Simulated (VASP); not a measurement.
Here is a VASP 6.6.1 calculation.

File INCAR:

```
SYSTEM = Si18PN23
  PREC = Accurate
  ENCUT = 520
  EDIFF = 1E-6
  ISMEAR = -1
  SIGMA = 0.01
  LREAL = Auto
  LASPH = .True.
  NELM = 60
  ALGO = Fast
  ISIF = 2
  LWAVE = .False.
  LCHARG = .False.
  GGA = PE
  NBANDS = 123
```

Contents of KPOINTS:

```
regular mesh
0
Gamma
  3 3 2
  0 0 0
```

POSCAR

```
Si18PN23
1.0
    7.6044000000      0.0000000000      0.0000000000
   -3.8022000000      6.5856035805      0.0000000000
    0.0000000000      0.0000000000      8.7189000000
Si N P
18 23 1
Direct
    0.7871726899      0.1446142363      0.0833333333
    0.7656424845      0.1722757357      0.4182059895
    0.7656424845      0.1722757357      0.7484606771
    0.5911688950      0.7605250897      0.2540966606
    0.5920498592      0.7627801967      0.5833333333
    0.5911688950      0.7605250897      0.9125700061
    0.8553857637      0.6425584536      0.0833333333
    0.8277242643      0.5933667488      0.4182059895
    0.8277242643      0.5933667488      0.7484606771
    0.2394749103      0.8306438053      0.2540966606
    0.2372198033      0.8292696625      0.5833333333
    0.2394749103      0.8306438053      0.9125700061
    0.3574415464      0.2128273101      0.0833333333
    0.4066332512      0.2343575155      0.4182059895
    0.4066332512      0.2343575155      0.7484606771
    0.1693561947      0.4088311050      0.2540966606
    0.1707303375      0.4079501408      0.5833333333
    0.1693561947      0.4088311050      0.9125700061
    0.0396044062      0.3262641749      0.0833333333
    0.0247896742      0.3412996191      0.4185868400
    0.0247896742      0.3412996191      0.7480798267
    0.7149074877      0.0200863300      0.2572915857
    0.7054428021      0.0258939394      0.5833333333
    0.7149074877      0.0200863300      0.9093750810
    0.6737358251      0.7133402314      0.0833333333
    0.6587003809      0.6834900552      0.4185868400
    0.6587003809      0.6834900552      0.7480798267
    0.9799136700      0.6948211577      0.2572915857
    0.9741060606      0.6795488627      0.5833333333
    0.9799136700      0.6948211577      0.9093750810
    0.2866597686      0.9603955938      0.0833333333
    0.3165099448      0.9752103258      0.4185868400
    0.3165099448      0.9752103258      0.7480798267
    0.3051788423      0.2850925123      0.2572915857
    0.3204511373      0.2945571979      0.5833333333
    0.3051788423      0.2850925123      0.9093750810
    0.6666666667      0.3333333333      0.4220130833
    0.6666666667      0.3333333333      0.7446535833
    0.3333333333      0.6666666667      0.2500305505
    0.3333333333      0.6666666667      0.5833333333
    0.3333333333      0.6666666667      0.9166361162
    0.6666666667      0.3333333333      0.0833333333
```

Potentials or basis: VASP PAW PBE potentials, release 64 (Si, N, P).

Command:

```sh
$ cat potpaw_PBE.64/Si/POTCAR potpaw_PBE.64/N/POTCAR potpaw_PBE.64/P/POTCAR > POTCAR
$ mpirun -np 1 vasp_std > vasp.out
```

Q: Estimate the band gap on the k mesh.

A: 2.44 eV, direct.

Q: What does it give for the pressure?

A: 12.8 GPa.

Stress tensor (GPa, compression positive):
```
14.27  0.00  0.00
 0.00 14.27  0.00
 0.00  0.00  9.93
```

Run time: the PBE single point behind this (42 atoms in its input) needed 14 min (wall time) on one MPI rank of Intel Xeon Platinum 8375C (Ice Lake). The host was shared with other jobs, which can slow a run.
